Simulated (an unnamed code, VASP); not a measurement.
# AlP: VASP beside the unnamed code

One calculation is typed for both programs; each brings its own data sets. How far apart do they land? The cell is taken from a series of runs on this material, whose earlier steps may have relaxed, scaled, displaced or heated it; both programs get it as it stands.

Main program and level: unnamed code; plane waves, with VASP 6.6.1 beside it; PBE.

### 1. The starting structure

It takes space group F-43m (No. 216, cubic). Conventional cell: a = 5.507 Å, b = 5.507 Å, c = 5.507 Å, α = 90.00°, β = 90.00°, γ = 90.00°. Nearest to Al lie 4 P at 2.38 Å. Nearest to P lie 4 Al at 2.38 Å. Farther neighbours are not listed.

Coordinates:

```cif
data_structure
_symmetry_space_group_name_H-M 'F-43m'
_symmetry_Int_Tables_number 216
_cell_length_a 5.5072
_cell_length_b 5.5072
_cell_length_c 5.5072
_cell_angle_alpha 90.000
_cell_angle_beta 90.000
_cell_angle_gamma 90.000
_cell_volume 167.03
loop_
_atom_site_label
_atom_site_type_symbol
_atom_site_symmetry_multiplicity
_atom_site_Wyckoff_symbol
_atom_site_fract_x
_atom_site_fract_y
_atom_site_fract_z
_atom_site_occupancy
Al1 Al 4 a 0.00000 0.00000 0.00000 1
P1 P 4 c 0.25000 0.25000 0.25000 1
```

### 2. The unnamed code: zone-centre phonons, PBE, pair 1

The unnamed code runs on its PAW soft_1 files.

Second derivatives magnify differences that forces hide, and they need a tight electronic threshold.

input.yaml reads:

```yaml
crystal:
  lattice:
    - [0.0, 2.7535785374, 2.7535785374]
    - [2.7535785374, 0.0, 2.7535785374]
    - [2.7535785374, 2.7535785374, 0.0]
  atoms:
    - { symbol: Al, position: [0.0, 0.0, 0.0] }
    - { symbol: P, position: [0.75, 0.75, 0.75] }
kpoints:
  mp_grid: { grid: [12, 12, 12] }
hamiltonian:
  xc: pbe
  pseudopotentials: { kind: paw, paw: { folder: soft_1 } }
scf:
  occupations: { method: fixed }
output:
  eigenvalues: true
phonons:
  method: dfpt
  dielectric: true
  rigid_motions: translations
```

On the command line:

```bash
$ dft run input.yaml --threads 4 --pin off --max-ram 10240MiB --backend cpu --events-out ev --progress --plain --runs-dir out
```

Numbers of over 12 decimals in the logs are rounded to 6 here.

Log:

```text
Engine: dft, aarch64-unknown-linux-gnu
Pseudopotentials: kind: paw
Pseudopotential: Al, paw, valence charge 3, recommended cutoff 420 eV (normal), soft_1/Al.paw
Pseudopotential: P, paw, valence charge 5, recommended cutoff 420 eV (normal), soft_1/P.paw
Functional definition: PBE
  parameter kappa = 0.804
  parameter beta = 0.066725
  exchange = pbe_x(kappa = kappa, mu = beta*pi^2/3)
  correlation = pbe_c(beta = beta)
Crystal: 2 atoms, lattice volume = 41.756 Å³
Basis set: ecut = 420 eV, 869 PW (Γ), exchange–correlation on 54×54×54 points (8 copies of the dense FFT grid, shifted against one another)
Bands: 8, of which v1, the nominal top of the filled ones, is band 4 counted from 1 (3 counted from 0)
Symmetry: 24 space group operations
k-points: 280 of 1728 (irreducible under 4 space group operations, time reversal used)
Non-local potential: Al, projectors of the file, l = 0: 2, l = 1: 2, l = 2: 1
Non-local potential: P, projectors of the file, l = 0: 2, l = 1: 2, l = 2: 1
PAW form: soft (Blöchl's): semilocal exchange-correlation on the pseudo side does not see the compensation charge
PAW one-centre angular grid: Al, 110 points (default); XC on 64 Gauss nodes
PAW one-centre angular grid: P, 110 points (default); XC on 64 Gauss nodes
Initial density: superposition of atomic densities (chi_scale 0.1, normalization cell, long waves kept (reshape's long-wave potential 0.00 eV rms))
Initial wavefunctions: pseudopotential atomic-orbital guess
Functional: x = pbe(κ = 0.804, μ = 0.219515), c = pbe(β = 0.066725)
SCF iter   1: F=—  HF=-1294.710626 eV  |F-HF|=—  |Δ(HF+E_count)|=         —  Δρ=4.35e-2  dr2=1.04e0  ethr=3.10e-3  ⟨swp⟩=5.4  Hψ=16572  notcnv=0  defer=529
preconditioner: auto → none  [insulator: Δε(μ)=2.188 eV  Ē_g=10.093 eV  n_scr=8 (ndim 8)  ℏωp=16.3 eV  f_vac=0.000  ε∞_Penn≈3.6]
SCF iter   2: F=—  HF=-1294.460665 eV  |F-HF|=—  |Δ(HF+E_count)|=   2.50e-1  Δρ=1.85e-2  dr2=1.02e-1  ethr=3.10e-3  ⟨swp⟩=3.3  Hψ=6382  notcnv=0  defer=519
SCF iter   3: F=—  HF=-1294.447032 eV  |F-HF|=—  |Δ(HF+E_count)|=   1.36e-2  Δρ=6.38e-3  dr2=1.38e-2  ethr=1.27e-3  ⟨swp⟩=1.9  Hψ=2627  notcnv=0  defer=524
SCF iter   4: F=—  HF=-1294.445816 eV  |F-HF|=—  |Δ(HF+E_count)|=   1.22e-3  Δρ=4.74e-4  dr2=8.32e-5  ethr=1.72e-4  ⟨swp⟩=3.0  Hψ=3496  notcnv=0  defer=548
SCF iter   5: F=—  HF=-1294.445860 eV  |F-HF|=—  |Δ(HF+E_count)|=   4.44e-5  Δρ=6.81e-5  dr2=1.43e-6  ethr=1.04e-6  ⟨swp⟩=2.0  Hψ=3843  notcnv=0  defer=544
SCF iter   6: F=—  HF=-1294.445861 eV  |F-HF|=—  |Δ(HF+E_count)|=   1.19e-6  Δρ=1.28e-5  dr2=5.61e-8  ethr=1.79e-8  ⟨swp⟩=2.2  Hψ=3262  notcnv=0  defer=321
SCF iter   7: F=—  HF=-1294.445861 eV  |F-HF|=—  |Δ(HF+E_count)|=   1.48e-8  Δρ=9.63e-7  dr2=5.84e-10  ethr=7.02e-10  ⟨swp⟩=2.4  Hψ=3252  notcnv=0  defer=321
SCF iter   8: F=-1294.445861 eV  HF=-1294.445861 eV  |F-HF|=2.27e-13  |Δ(HF+E_count)|=  9.50e-11  Δρ=1.62e-7  dr2=7.35e-12  ethr=1.25e-12  ⟨swp⟩=10.5  Hψ=18977  notcnv=0
SCF 1 converged in 8 iterations: F = -1294.445861 eV  dr2 = 7.35e-12
  greatest PAW one-centre occupation: 0.773 electrons in one spin orbital (limit 2), on the P atom at site 1 (counted from 0), in its partial waves of l = 0
NSCF: frozen V_eff on 1 k-points
DFPT response loops at Γ: preconditioner auto → none (the input reference at scf.mixing.eps_inf says where Resta's filter doesn't serve); β = 0.50; Broyden in place of MSR1
── the response to a field inside a basis, on 12×12×12 k-points: an SCF that follows is theirs, and a resumed run solves both again ──
Bands: 5, of which v1, the nominal top of the filled ones, is band 4 counted from 1 (3 counted from 0)
k-points: 182 of 1728 (irreducible under 6 space group operations, time reversal used)
Initial density: handed on by an earlier stage of this run
Initial wavefunctions: pseudopotential atomic-orbital guess (no wavefunctions were taken with the density)
Eigensolver: Dense (182 Hₖ)
SCF iter   1: F=—  HF=-1294.445346 eV  |F-HF|=—  |Δ(HF+E_count)|=         —  Δρ=2.12e-5  dr2=4.49e-8  ethr=1.00e-1
preconditioner: auto → none  [insulator: Δε(μ)=1.723 eV  Ē_g=7.731 eV  n_scr=8 (ndim 8)  ℏωp=16.3 eV  f_vac=0.000  ε∞_Penn≈5.4]
SCF iter   2: F=-1294.445347 eV  HF=-1294.445346 eV  |F-HF|=1.01e-7  |Δ(HF+E_count)|=   2.91e-7  Δρ=1.09e-5  dr2=1.17e-8  ethr=5.61e-10
SCF 1 converged in 2 iterations: F = -1294.445347 eV  dr2 = 1.17e-8
DFPT response loops at Γ: mixed as the last ones told, above
SCF converged after 8 iterations
Free energy (F): -1294.445861 eV
Harris-Foulkes:  -1294.445861 eV  (|F-HF|=2.27e-13)
Internal energy: -1294.445861 eV  (E = F + TS)
E sigma→0 (E₀):  -1294.445861 eV
Fermi energy:    4.786908 eV
--- Per-component energies (eV) ---
  E_band       = 3.269054
  E_kinetic    = 91.401333
  E_local      = -80.291431  (includes V_loc(G=0)·N_el)
  E_nonlocal   = 42.419846
  E_hartree    = 25.554802
  E_xc         = -110.609953
  E_vxc        = -90.152495  (∫ρ·V_xc dr)
  E_paw        = -1027.670128  (= ΣΔE_a)
  E_vpaw       = -11.217797  (= ΣTr[D̂ρ^β])
  E_aug_tail   = -0.000002  (compensation charges beyond the density's cutoff)
  E_ewald      = -235.250328
  E_smearing   = -0.000000  (= −TS)
  E_closure    = 0.000000  (closes the sum)
  Σ components = -1294.445861   (vs F -1294.445861, Δ=0.00e0)
--- Band table (eV; the first three rows and the last of 280) ---
  k-point 0: bands = ["-6.5650", "4.7869", "4.7869", "4.7869", "7.8759", "9.3144", "9.3144", "9.3144"]
  k-point 1: bands = ["-6.4902", "4.1579", "4.7187", "4.7187", "8.2425", "9.4410", "9.4490", "9.4490"]
  k-point 2: bands = ["-6.2713", "2.9372", "4.5512", "4.5512", "8.2925", "9.7381", "9.7381", "10.3129"]
  k-point 279: bands = ["-4.2695", "-0.0608", "1.7160", "2.0640", "9.1033", "10.6001", "10.9088", "11.0786"]
--- Phonons (Γ-DFPT): 2 representative perturbations + reference, on 280 of 1728 k-points (Σ response iterations 6) ---
  k mesh reduced under 4 symmetry operations, with k and −k counted as one. Each operation leaves every solved perturbation unchanged. A smaller set is not considered because the run solves the response to a homogeneous field
  ASR residual: 3.167e-5 → 0.000e0 eV/Å²; symmetrization residual: 5.355e-7 eV/Å²
  ASR residual per site (eV/Å²): 1.56e-5 3.17e-5
  Γ frequencies (cm⁻¹): 0.00 0.00 0.00 426.46 426.46 426.46
  ε∞ (high-frequency dielectric tensor):
        8.119307     0.000000     0.000000
        0.000000     8.119307     0.000000
        0.000000     0.000000     8.119307
  ε⁰ (static dielectric tensor: ions relaxed, cell fixed):
       10.383145     0.000000     0.000000
        0.000000    10.383145    -0.000000
        0.000000    -0.000000    10.383145
  ε⁰ − ε∞ (ionic part):
        2.263838     0.000000    -0.000000
        0.000000     2.263838    -0.000000
       -0.000000    -0.000000     2.263838
  softest optical mode at Γ: 426.46 cm⁻¹; the repairs (sum rule, projections) moved no ω² at Γ by more than (0.56 cm⁻¹)²
  Born effective charges Z* (e; rows j = field, columns β = displacement):
    site 0:
         2.24459    0.00000   -0.00000
         0.00000    2.24459    0.00000
        -0.00000    0.00000    2.24459
    site 1:
        -2.24459   -0.00000    0.00000
        -0.00000   -2.24459   -0.00000
         0.00000   -0.00000   -2.24459
  Z* charge neutrality: 1.763e-5 e pre-enforcement
  solved inside a basis spanned on kpoints, on 12×12×12 k-points, its susceptibility summed on 16×16×16: ε∞ is read to err by 2.2e-2, Z* by 7.2e-3 e (field_mesh: kpoints solves on kpoints); Z* is corrected for what the basis lacks
  optical modes at Γ without the LO–TO term, one row a degenerate level:
      ω (cm⁻¹)  modes    IR ((D/Å)²/amu)
        426.46      3            24.1819
  optical modes at Γ + LO–TO along q̂ = [1.0000, 0.0000, 0.0000]:
      ω (cm⁻¹)  modes    IR ((D/Å)²/amu)
        426.46      2            16.1213
        482.26      1             8.0606
  optical modes at Γ + LO–TO along q̂ = [0.0000, 1.0000, 0.0000]:
      ω (cm⁻¹)  modes    IR ((D/Å)²/amu)
        426.46      2            16.1213
        482.26      1             8.0606
  optical modes at Γ + LO–TO along q̂ = [0.0000, 0.0000, 1.0000]:
      ω (cm⁻¹)  modes    IR ((D/Å)²/amu)
        426.46      2            16.1213
        482.26      1             8.0606
```

The job ended after 17 s (4 threads of Arm Neoverse V1, shared host; peak memory 0.58 GiB).

(Part 1 of 3 ends here.)

[Lines on the potential files, build, host, timing and source positions are cut from VASP's logs without a mark.]

[Logs are printed without paths, hosts, clocks, repeated set-up lines and the standing remarks that a program may print on its own settings, such as how far it seeks lower states.]

[Hosts, paths, dates, database ids (printed as entryN), source tags and the programs' standing remarks are cut or masked in the printed files.]

[VASP runs that did not converge can be left out without a line of their own.]
